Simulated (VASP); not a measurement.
# CaC2 (Fmmm) in VASP: a series of runs

Runs on CaC2. Level: r2SCAN. Tasks: single point.

Everything below comes from runs of VASP 6.6.1. Logs are shortened: lines on timing, memory, paths and dates and some standing lists are left out, and cuts for length are marked.

## Step 1: The cell of the first run

Symmetry: Fmmm, No. 69, orthorhombic system. The conventional cell has a = 5.195 Å, b = 5.742 Å, c = 6.392 Å, α = 90.00°, β = 90.00°, γ = 90.00°. Within 3.4 Å of Ca (site symmetry mmm) lie 10 C at 2.57 to 2.94 Å. C (site symmetry mm2) has 1 C at 1.25 Å within 1.7 Å.

## Step 2: Single point, r2SCAN

POSCAR

```
CaC2
1.0
   -2.0300638043      2.0300638043      3.1962387411
    2.0300638043     -2.0300638043      3.1962387411
    1.8367243943      1.8367243943     -3.1962387411
Ca C
1 2
Direct
    0.0000000000      0.0000000000      0.0000000000
    0.5979128859      0.5979128859      0.0000000000
    0.4020871141      0.4020871141      0.0000000000
```

INCAR.step1

```
SYSTEM = CaC2
PREC = Accurate
ENCUT = 520
ISMEAR = 0
SIGMA = 0.05
LREAL = .False.
LASPH = .True.
NELM = 80
NBANDS = 16
GGA = PE
ALGO = Normal
EDIFF = 1E-4
LWAVE = .True.
LCHARG = .False.
```

INCAR.step2

```
SYSTEM = CaC2
PREC = Accurate
ENCUT = 520
EDIFF = 1E-6
ISMEAR = 0
SIGMA = 0.05
LREAL = .False.
LASPH = .True.
NELM = 80
ALGO = Normal
ISIF = 2
LWAVE = .False.
LCHARG = .True.
METAGGA = R2SCAN
LMIXTAU = .True.
LELF = .True.
LVHAR = .True.
NBANDS = 16
ISTART = 1
```

KPOINTS

```
Automatic mesh
0
Gamma
  10 10 10
  0 0 0
```

Potentials or basis: VASP PAW PBE potentials, release 64 (Ca_sv, C).

The run is started by

```bash
> cat potpaw_PBE.64/Ca_sv/POTCAR potpaw_PBE.64/C/POTCAR > POTCAR
> cp INCAR.step1 INCAR
> mpirun -np 1 vasp_std > vasp.out
> cp INCAR.step2 INCAR
> mpirun -np 1 vasp_std > vasp.out
```

OUTCAR:

```text
SYSTEM = CaC2
   PREC = Accurate
   ENCUT = 520
   EDIFF = 1E-6
   ISMEAR = 0
   LREAL = .False.
   LASPH = .True.
   NELM = 80
   ISIF = 2
   METAGGA = R2SCAN
   ISTART = 1

 ion  position               nearest neighbor table
   1  0.000  0.000  0.000-   2 2.57   3 2.57
   2  0.598  0.598  0.000-   3 1.25   1 2.57
   3  0.402  0.402  0.000-   2 1.25   1 2.57

  LATTYP: Found a face centered orthorhombic cell.
 ALAT       =     5.1950410975
 B/A-ratio  =     1.1052631579
 C/A-ratio  =     1.2304960369

  Lattice vectors:

 A1 = (   2.0300638043,  -2.0300638043,  -3.1962387411)
 A2 = (   1.8367243943,   1.8367243943,  -3.1962387411)
 A3 = (   3.8667881986,  -0.1933394100,   0.0000000000)

Analysis of symmetry for initial positions (statically):
=====================================================================
 Subroutine PRICEL returns:
 Original cell was already a primitive cell.

 Routine SETGRP: Setting up the symmetry group for a
 face centered orthorhombic supercell.

 Subroutine GETGRP returns: Found  8 space group operations
 (whereof  8 operations were pure point group operations)
 out of a pool of  8 trial point group operations.

The static configuration has the point symmetry D_2h.

Analysis of symmetry for dynamics (positions and initial velocities):
=====================================================================
 Subroutine PRICEL returns:
 Original cell was already a primitive cell.

 Routine SETGRP: Setting up the symmetry group for a
 face centered orthorhombic supercell.

 Subroutine GETGRP returns: Found  8 space group operations
 (whereof  8 operations were pure point group operations)
 out of a pool of  8 trial point group operations.

The dynamic configuration has the point symmetry D_2h.

 Subroutine INISYM returns: Found  8 space group operations
 (whereof  8 operations are pure point group operations),
 and found     1 'primitive' translations

----------------------------------------------------------------------------------------

                                     Primitive cell

  volume of cell :      47.6708

  direct lattice vectors                    reciprocal lattice vectors
    -2.030063804  2.030063804  3.196238741     0.012963036  0.259260713  0.156433871
     2.030063804 -2.030063804  3.196238741     0.259260713  0.012963036  0.156433871
     1.836724394  1.836724394 -3.196238741     0.272223749  0.272223749  0.000000000

  length of vectors
     4.296307739  4.296307739  4.118622961     0.303077076  0.303077076  0.384982517

  position of ions in fractional coordinates (direct lattice)
     0.000000000  0.000000000  0.000000000
     0.597912886  0.597912886  0.000000000
     0.402087114  0.402087114  0.000000000

  ion indices of the primitive-cell ions
   primitive index   ion index
                 1           1
                 2           2
                 3           3

----------------------------------------------------------------------------------------

 KPOINTS: Automatic mesh

Automatic generation of k-mesh.
 Grid dimensions read from file:
 generate k-points for:   10   10   10

 Generating k-lattice:

  Cartesian coordinates                     Fractional coordinates (reciprocal lattice)
     0.001296304  0.025926071  0.015643387     0.100000000  0.000000000 -0.000000000
     0.025926071  0.001296304  0.015643387     0.000000000  0.100000000 -0.000000000
     0.027222375  0.027222375  0.000000000     0.000000000  0.000000000  0.100000000

  Length of vectors
     0.030307708  0.030307708  0.038498252

  Shift w.r.t. Gamma in fractional coordinates (k-lattice)
     0.000000000  0.000000000  0.000000000

 Subroutine IBZKPT returns following result:
 ===========================================

 Found    171 irreducible k-points:

 Following reciprocal coordinates:
            Coordinates               Weight
  0.000000  0.000000  0.000000      1.000000
  0.100000 -0.000000 -0.000000      8.000000
  0.200000 -0.000000 -0.000000      8.000000
  0.300000 -0.000000 -0.000000      8.000000
  0.400000 -0.000000 -0.000000      8.000000
  0.500000 -0.000000 -0.000000      4.000000
[... 16 lines left out ...]
  0.300000  0.300000 -0.000000      4.000000
  0.400000  0.300000 -0.000000      8.000000
 [... further k-points ...]
   k-points           NKPTS =    171   k-points in BZ     NKDIM =    171   number of bands    NBANDS=     16
   number of dos      NEDOS =    301   number of ions     NIONS =      3
   total plane-waves  NPLWV =  32768
   dimension x,y,z NGX =    32 NGY =   32 NGZ =   32
   dimension x,y,z NGXF=    64 NGYF=   64 NGZF=   64
   ions per type =               1   2
   NGX,Y,Z   is equivalent  to a cutoff of  12.38, 12.38, 12.92 a.u.
   NGXF,Y,Z  is equivalent  to a cutoff of  24.76, 24.76, 25.83 a.u.
 SYSTEM =  CaC2
   PREC   = accura    normal or accurate (medium, high low for compatibility)
   ISTART =      1    job   : 0-new  1-cont  2-samecut
   ICHARG =      0    charge: 1-file 2-atom 10-const
   ISPIN  =      1    spin polarized calculation?
   LNONCOLLINEAR =      F non collinear calculations
   LSORBIT =      F    spin-orbit coupling
   LASPH  =      T    aspherical Exc in radial PAW
   ENCUT  =  520.0 eV  38.22 Ry    6.18 a.u.   7.99  7.99  7.66*2*pi/ulx,y,z
   NELM   =     80;   NELMIN=  2; NELMDL=  0     # of ELM steps
   EDIFF  = 0.1E-05   stopping-criterion for ELM
   LREAL  =      F    real-space projection
[... 7 lines left out ...]
   TEBEG  =    0.0;   TEEND  =   0.0 temperature during run
   PSTRESS=    0.0 pullay stress
   NELECT =      18.0000    total number of electrons
   NUPDOWN=      -1.0000    fix difference up-down
   EMIN   =  10.00;   EMAX   =-10.00  energy-range for DOS
   EFERMI =   0.00;   METHOD = LEGACY
   ISMEAR =     0;   SIGMA  =   0.05  broadening in eV -4-tet -1-fermi 0-gaus
   EFERMI_NEDOS =   21; number of points for ismear=-14 and -15
   IALGO  =     38    algorithm
   IMIX   =      4    mixing-type and parameters
     AMIX     =   0.40;   BMIX     =  1.00
     AMIX_MAG =   1.60;   BMIX_MAG =  1.00
  volume/ion in A,a.u.               =      15.89       107.23
  Fermi-wavevector in a.u.,A,eV,Ry     =   1.183263  2.236043 19.049679  1.400112
  Thomas-Fermi vector in A             =   2.319501
[... 32 lines left out ...]
  band No.  band energies     occupation
      1     -39.1701      2.00000
      2     -19.3302      2.00000
      3     -19.2994      2.00000
      4     -19.1786      2.00000
      5     -12.4228      2.00000
      6      -1.4669      2.00000
[... 8 lines left out ...]
     15      10.8120      0.00000
     16      11.7942      0.00000

 k-point     2 :       0.1000   -0.0000   -0.0000
  band No.  band energies     occupation
      1     -39.1691      2.00000
      2     -19.3385      2.00000
      3     -19.3067      2.00000
      4     -19.1832      2.00000
      5     -12.3768      2.00000
      6      -1.8868      2.00000
[... 8 lines left out ...]
     15      10.6276      0.00000
     16      11.5440      0.00000

 k-point     3 :       0.2000   -0.0000   -0.0000
  band No.  band energies     occupation
      1     -39.1665      2.00000
      2     -19.3731      2.00000
      3     -19.3140      2.00000
      4     -19.1935      2.00000
      5     -12.2553      2.00000
      6      -2.3896      2.00000
[... 8 lines left out ...]
     15      10.1039      0.00000
     16      10.9441      0.00000

 k-point     4 :       0.3000   -0.0000   -0.0000
  band No.  band energies     occupation
      1     -39.1632      2.00000
      2     -19.4231      2.00000
      3     -19.3165      2.00000
      4     -19.2041      2.00000
      5     -12.1026      2.00000
      6      -2.8260      2.00000
[... 8 lines left out ...]
     15       9.5501      0.00000
     16      10.1786      0.00000

 k-point     5 :       0.4000   -0.0000   -0.0000
  band No.  band energies     occupation
      1     -39.1605      2.00000
      2     -19.4643      2.00000
      3     -19.3177      2.00000
      4     -19.2116      2.00000
      5     -11.9766      2.00000
      6      -3.1275      2.00000
[... 8 lines left out ...]
     15       9.2983      0.00000
     16       9.9086      0.00000

 k-point     6 :       0.5000   -0.0000   -0.0000
  band No.  band energies     occupation
      1     -39.1595      2.00000
      2     -19.4800      2.00000
      3     -19.3182      2.00000
      4     -19.2143      2.00000
      5     -11.9278      2.00000
      6      -3.2360      2.00000
[... 8 lines left out ...]
     15       9.5368      0.00000
     16       9.9912      0.00000

 k-point     7 :       0.1000    0.1000    0.0000
  band No.  band energies     occupation
      1     -39.1676      2.00000
      2     -19.3398      2.00000
      3     -19.3292      2.00000
      4     -19.1922      2.00000
      5     -12.2974      2.00000
      6      -2.3531      2.00000
[... 8 lines left out ...]
     15      10.5929      0.00000
     16      10.8569      0.00000

 k-point     8 :       0.2000    0.1000    0.0000
  band No.  band energies     occupation
      1     -39.1648      2.00000
      2     -19.3781      2.00000
      3     -19.3367      2.00000
      4     -19.2022      2.00000
      5     -12.1660      2.00000
      6      -2.7619      2.00000
[... 8 lines left out ...]
     15       9.9985      0.00000
     16      10.2899      0.00000

 k-point     9 :       0.3000    0.1000   -0.0000
  band No.  band energies     occupation
      1     -39.1617      2.00000
      2     -19.4279      2.00000
      3     -19.3355      2.00000
      4     -19.2102      2.00000
      5     -12.0320      2.00000
      6      -3.0572      2.00000
[... 8 lines left out ...]
     15       9.7081      0.00000
     16       9.8584      0.00000
[... 172 lines left out ...]
 k-point    19 :       0.5000    0.2000   -0.0000
  band No.  band energies     occupation
      1     -39.1581      2.00000
      2     -19.4556      2.00000
      3     -19.3478      2.00000
      4     -19.2115      2.00000
      5     -11.9972      2.00000
      6      -2.8281      2.00000
[... 8 lines left out ...]
     15       9.5755      0.00000
     16      10.4577      0.00000

 k-point    20 :      -0.4000    0.2000    0.0000
  band No.  band energies     occupation
      1     -39.1597      2.00000
      2     -19.4393      2.00000
      3     -19.3380      2.00000
      4     -19.2022      2.00000
      5     -12.0873      2.00000
      6      -2.4744      2.00000
[... 8 lines left out ...]
     15       9.7282      0.00000
     16      11.1393      0.00000

 k-point    21 :      -0.3000    0.2000   -0.0000
  band No.  band energies     occupation
      1     -39.1624      2.00000
      2     -19.4091      2.00000
      3     -19.3311      2.00000
      4     -19.1918      2.00000
      5     -12.1909      2.00000
      6      -2.0419      2.00000
[... 8 lines left out ...]
     15       9.4371      0.00000
     16      11.5585      0.00000

 k-point    22 :      -0.2000    0.2000    0.0000
  band No.  band energies     occupation
      1     -39.1650      2.00000
      2     -19.3815      2.00000
      3     -19.3232      2.00000
      4     -19.1854      2.00000
      5     -12.2696      2.00000
      6      -1.6210      2.00000
[... 8 lines left out ...]
     15       9.4909      0.00000
     16      11.8153      0.00000

 k-point    23 :       0.3000    0.3000   -0.0000
  band No.  band energies     occupation
      1     -39.1576      2.00000
      2     -19.4076      2.00000
      3     -19.4043      2.00000
      4     -19.2167      2.00000
      5     -11.9662      2.00000
      6      -3.0084      2.00000
[... 8 lines left out ...]
     15       9.7892      0.00000
     16       9.9125      0.00000

 k-point    24 :       0.4000    0.3000   -0.0000
  band No.  band energies     occupation
      1     -39.1565      2.00000
      2     -19.4327      2.00000
      3     -19.3856      2.00000
      4     -19.2142      2.00000
      5     -11.9969      2.00000
      6      -2.7544      2.00000
[... 8 lines left out ...]
     15       9.6271      0.00000
     16      10.4881      0.00000

 [... further k-points ...]
[... 5 lines left out ...]
  --------------------------------------------------------------------------------------
  -------------------------------------------------------------------------------------
  Total        0.4953211      0.4953211      0.3759192      1.4574210     -0.0000000      0.0000000
  in kB       16.6473280     16.6473280     12.6343309     48.9826986     -0.0000000      0.0000000
  external PRESSURE =      15.3096623 kB  Pullay stress =       0.0000000 kB

 VOLUME and BASIS-vectors are now :
 -----------------------------------------------------------------------------
  energy-cutoff  :      520.00
  volume of cell :       47.67
      direct lattice vectors                 reciprocal lattice vectors
    -2.030063804  2.030063804  3.196238741     0.012963036  0.259260713  0.156433871
     2.030063804 -2.030063804  3.196238741     0.259260713  0.012963036  0.156433871
     1.836724394  1.836724394 -3.196238741     0.272223749  0.272223749  0.000000000

 POSITION                                       TOTAL-FORCE (eV/Angst)
 -----------------------------------------------------------------------------------
      0.00000      0.00000      0.00000         0.000000      0.000000      0.000000
      0.00000      0.00000      3.82214        -0.000000     -0.000000      0.144391
      0.00000      0.00000      2.57033         0.000000      0.000000     -0.144391
 -----------------------------------------------------------------------------------
    total drift:                                0.000000      0.000000     -0.000000

  FREE ENERGIE OF THE ION-ELECTRON SYSTEM (eV)
  ---------------------------------------------------
  free  energy   TOTEN  =       -27.2546902215 eV

  energy  without entropy=      -27.2546902215  energy(sigma->0) =      -27.25469022
```

Wall time 8 min (1 thread of Oxide Virtual Turin-like, shared host); peak memory 0.24 GiB.

What came out:

```yaml
Free_energy: -27.2547 eV
Pressure: 1.5 GPa
Largest_force: 0.144 eV/Å
Band_gap_on_the_k_mesh: 1.61 eV (least direct gap 2.43 eV)
```

Forces in eV/Å, atoms in the order of the input:
```
Ca   0.000  0.000  0.000
C    0.000  0.000  0.144
C    0.000  0.000 -0.144
```

Stress tensor (GPa, compression positive):
```
1.66 4.90 0.00
4.90 1.66 0.00
0.00 0.00 1.26
```

Levels at points of the mesh, in eV from the valence-band top:
| k point | band 7 | band 8 | band 9 | band 10 | band 11 | band 12 |
| --- | --- | --- | --- | --- | --- | --- |
| (0.00, 0.00, 0.00) | -2.51 | -0.96 | -0.85 | 3.18 | 4.15 | 4.99 |
| (0.50, 0.00, 0.00) | -2.39 | -1.80 | -0.85 | 5.29 | 6.42 | 6.74 |
| (0.50, 0.50, 0.00) | -2.82 | -1.39 | -1.36 | 1.61 | 6.57 | 7.28 |
| (0.00, 0.00, 0.50) | -2.55 | -1.63 | -0.80 | 1.63 | 6.21 | 7.15 |
| (0.50, 0.50, 0.50) | -1.62 | -1.47 | 0.00 | 3.84 | 6.33 | 6.93 |

Caveat: the PAW data sets were made with another functional, which shifts forces and pressure a little.

## Step 3: Single point, r2SCAN

This run uses another cell than the first one, of 17.20 Å³/atom.

POSCAR

```
CaC2
1.0
   -2.3200729192      2.3200729192      3.1962387411
    2.3200729192     -2.3200729192      3.1962387411
    1.7400546894      1.7400546894     -3.1962387411
Ca C
1 2
Direct
    0.0000000000      0.0000000000      0.0000000000
    0.5979128859      0.5979128859      0.0000000000
    0.4020871141      0.4020871141      0.0000000000
```

INCAR.step1

```
ALGO = Normal ; EDIFF = 1E-4
ENCUT = 520 ; GGA = PE
ISMEAR = 0 ; LASPH = T
LCHARG = F ; LREAL = F
LWAVE = T ; NBANDS = 16
NELM = 100 ; PREC = Accurate
SIGMA = 0.05
```

INCAR.step2

```
ALGO = Normal ; EDIFF = 1E-7
ENCUT = 520 ; ISIF = 2
ISMEAR = 0 ; ISTART = 1
LASPH = T ; LCHARG = F
LMIXTAU = T ; LREAL = F
LWAVE = F ; METAGGA = R2SCAN
NBANDS = 16 ; NELM = 100
PREC = Accurate ; SIGMA = 0.05
```

KPOINTS

```
k-points
0
Gamma
  10 10 10
```

Potentials or basis: VASP PAW PBE potentials, release 64 (Ca_sv, C).

The run is started by

```bash
> cat potpaw_PBE.64/Ca_sv/POTCAR potpaw_PBE.64/C/POTCAR > POTCAR
> cp INCAR.step1 INCAR
> mpirun -np 1 vasp_std > vasp.out
> cp INCAR.step2 INCAR
> mpirun -np 1 vasp_std > vasp.out
```

It took 16 min on 1 thread of Oxide Virtual Turin-like, shared host; peak memory 0.26 GiB.

It converged, with:

```
Free energy            : -26.8549 eV
Pressure               : 2.9 GPa
Largest force          : 0.183 eV/Å
Band gap on the k mesh : 1.71 eV (least direct gap 2.23 eV)
```

Forces on the atoms (eV/Å):
```
Ca   0.000  0.000  0.000
C    0.000  0.000  0.183
C    0.000  0.000 -0.183
```

Stress tensor (GPa, compression positive):
```
 4.05 10.43  0.00
10.43  4.05  0.00
 0.00  0.00  0.71
```

Levels at points of the mesh, in eV from the valence-band top:
```tsv
k point	band 7	band 8	band 9	band 10	band 11	band 12
(0.00, 0.00, 0.00)	-2.51	-1.09	-0.78	2.48	4.41	5.05
(0.50, 0.00, 0.00)	-2.31	-1.85	-0.84	5.13	6.28	6.43
(0.50, 0.50, 0.00)	-2.77	-1.82	-1.07	1.71	6.95	7.24
(0.00, 0.00, 0.50)	-2.20	-1.61	-0.39	1.84	6.00	6.90
(0.50, 0.50, 0.50)	-1.69	-1.28	0.00	4.15	5.35	5.80
```

Caveat: the PAW data sets were made with another functional, which shifts forces and pressure a little. A k mesh can miss the band edges.

## Step 4: Single point, r2SCAN

This run uses another cell than the first one, of 17.40 Å³/atom.

POSCAR

```
CaC2
1.0
   -2.2234032142      2.2234032142      3.1962387411
    2.2234032142     -2.2234032142      3.1962387411
    1.8367243943      1.8367243943     -3.1962387411
Ca C
1 2
Direct
    0.0000000000      0.0000000000      0.0000000000
    0.5979128859      0.5979128859      0.0000000000
    0.4020871141      0.4020871141      0.0000000000
```

INCAR.step1

```
SYSTEM = CaC2
PREC = Accurate ; ENCUT = 520
ISMEAR = 0 ; SIGMA = 0.05
LREAL = .FALSE. ; LASPH = .TRUE.
NELM = 80 ; NBANDS = 16
GGA = PE ; ALGO = Normal
EDIFF = 1E-4 ; LWAVE = .TRUE.
LCHARG = .FALSE.
```

INCAR.step2

```
SYSTEM = CaC2
PREC = Accurate ; ENCUT = 520
EDIFF = 1E-6 ; ISMEAR = 0
SIGMA = 0.05 ; LREAL = .FALSE.
LASPH = .TRUE. ; NELM = 80
ALGO = Normal ; ISIF = 2
LWAVE = .FALSE. ; LCHARG = .FALSE.
METAGGA = R2SCAN ; LMIXTAU = .TRUE.
NBANDS = 16 ; ISTART = 1
```

KPOINTS

```
regular mesh
0
G
  10 10 10
  0 0 0
```

The run is started by

```bash
> cat potpaw_PBE.64/Ca_sv/POTCAR potpaw_PBE.64/C/POTCAR > POTCAR
> cp INCAR.step1 INCAR
> mpirun -np 1 vasp_std > vasp.out
> cp INCAR.step2 INCAR
> mpirun -np 1 vasp_std > vasp.out
```

It took 12 min on 1 thread of Oxide Virtual Turin-like, shared host; peak memory 0.27 GiB.

The run converged. Its results:

```yaml
Free_energy: -27.1035 eV
Pressure: -0.7 GPa
Largest_force: 0.269 eV/Å
Band_gap_on_the_k_mesh: 1.94 eV (least direct gap 2.55 eV)
```

Forces on the atoms (eV/Å):
```
Ca   0.000  0.000  0.000
C    0.000  0.000  0.269
C    0.000  0.000 -0.269
```

Stress tensor (GPa, compression positive):
```
-1.18  5.49  0.00
 5.49 -1.18  0.00
 0.00  0.00  0.29
```

Levels at points of the mesh, in eV from the valence-band top:
```tsv
k point	band 7	band 8	band 9	band 10	band 11	band 12
(0.00, 0.00, 0.00)	-2.43	-0.87	-0.75	2.98	4.65	4.88
(0.50, 0.00, 0.00)	-2.12	-1.60	-0.70	5.31	6.41	6.53
(0.50, 0.50, 0.00)	-2.58	-1.47	-1.12	1.94	6.99	7.08
(0.00, 0.00, 0.50)	-2.25	-1.42	-0.54	2.01	6.42	6.83
(0.50, 0.50, 0.50)	-1.59	-1.23	-0.01	4.08	5.73	6.45
```

Caveat: the PAW data sets were made with another functional, which shifts forces and pressure a little.

## Step 5: The runs side by side

| cell | gap on the mesh (eV) | pressure (GPa) | largest force (eV/Å) |
| --- | --- | --- | --- |
| a = 4.296, b = 4.296, c = 4.119 Å, angles 125.3, 125.3, 83.9°, 3 atoms | 1.61 | 1.5 | 0.14 |
| a = 4.581, b = 4.581, c = 4.034 Å, angles 123.6, 123.6, 91.5°, 3 atoms | 1.71 | 2.9 | 0.18 |
| a = 4.484, b = 4.484, c = 4.119 Å, angles 123.6, 123.6, 89.1°, 3 atoms | 1.94 | -0.7 | 0.27 |

Alike in all rows: task single point; level r2SCAN; potentials or basis VASP PAW PBE potentials, release 64 (Ca_sv, C); no spin polarisation; k mesh 10 × 10 × 10; cutoff (eV) 520; smearing gaussian 0.05 eV.

Caveats: the PAW data sets were made with another functional, which shifts forces and pressure a little.

Total energies depend on the potentials used, so only differences within one code and one set of settings carry meaning.
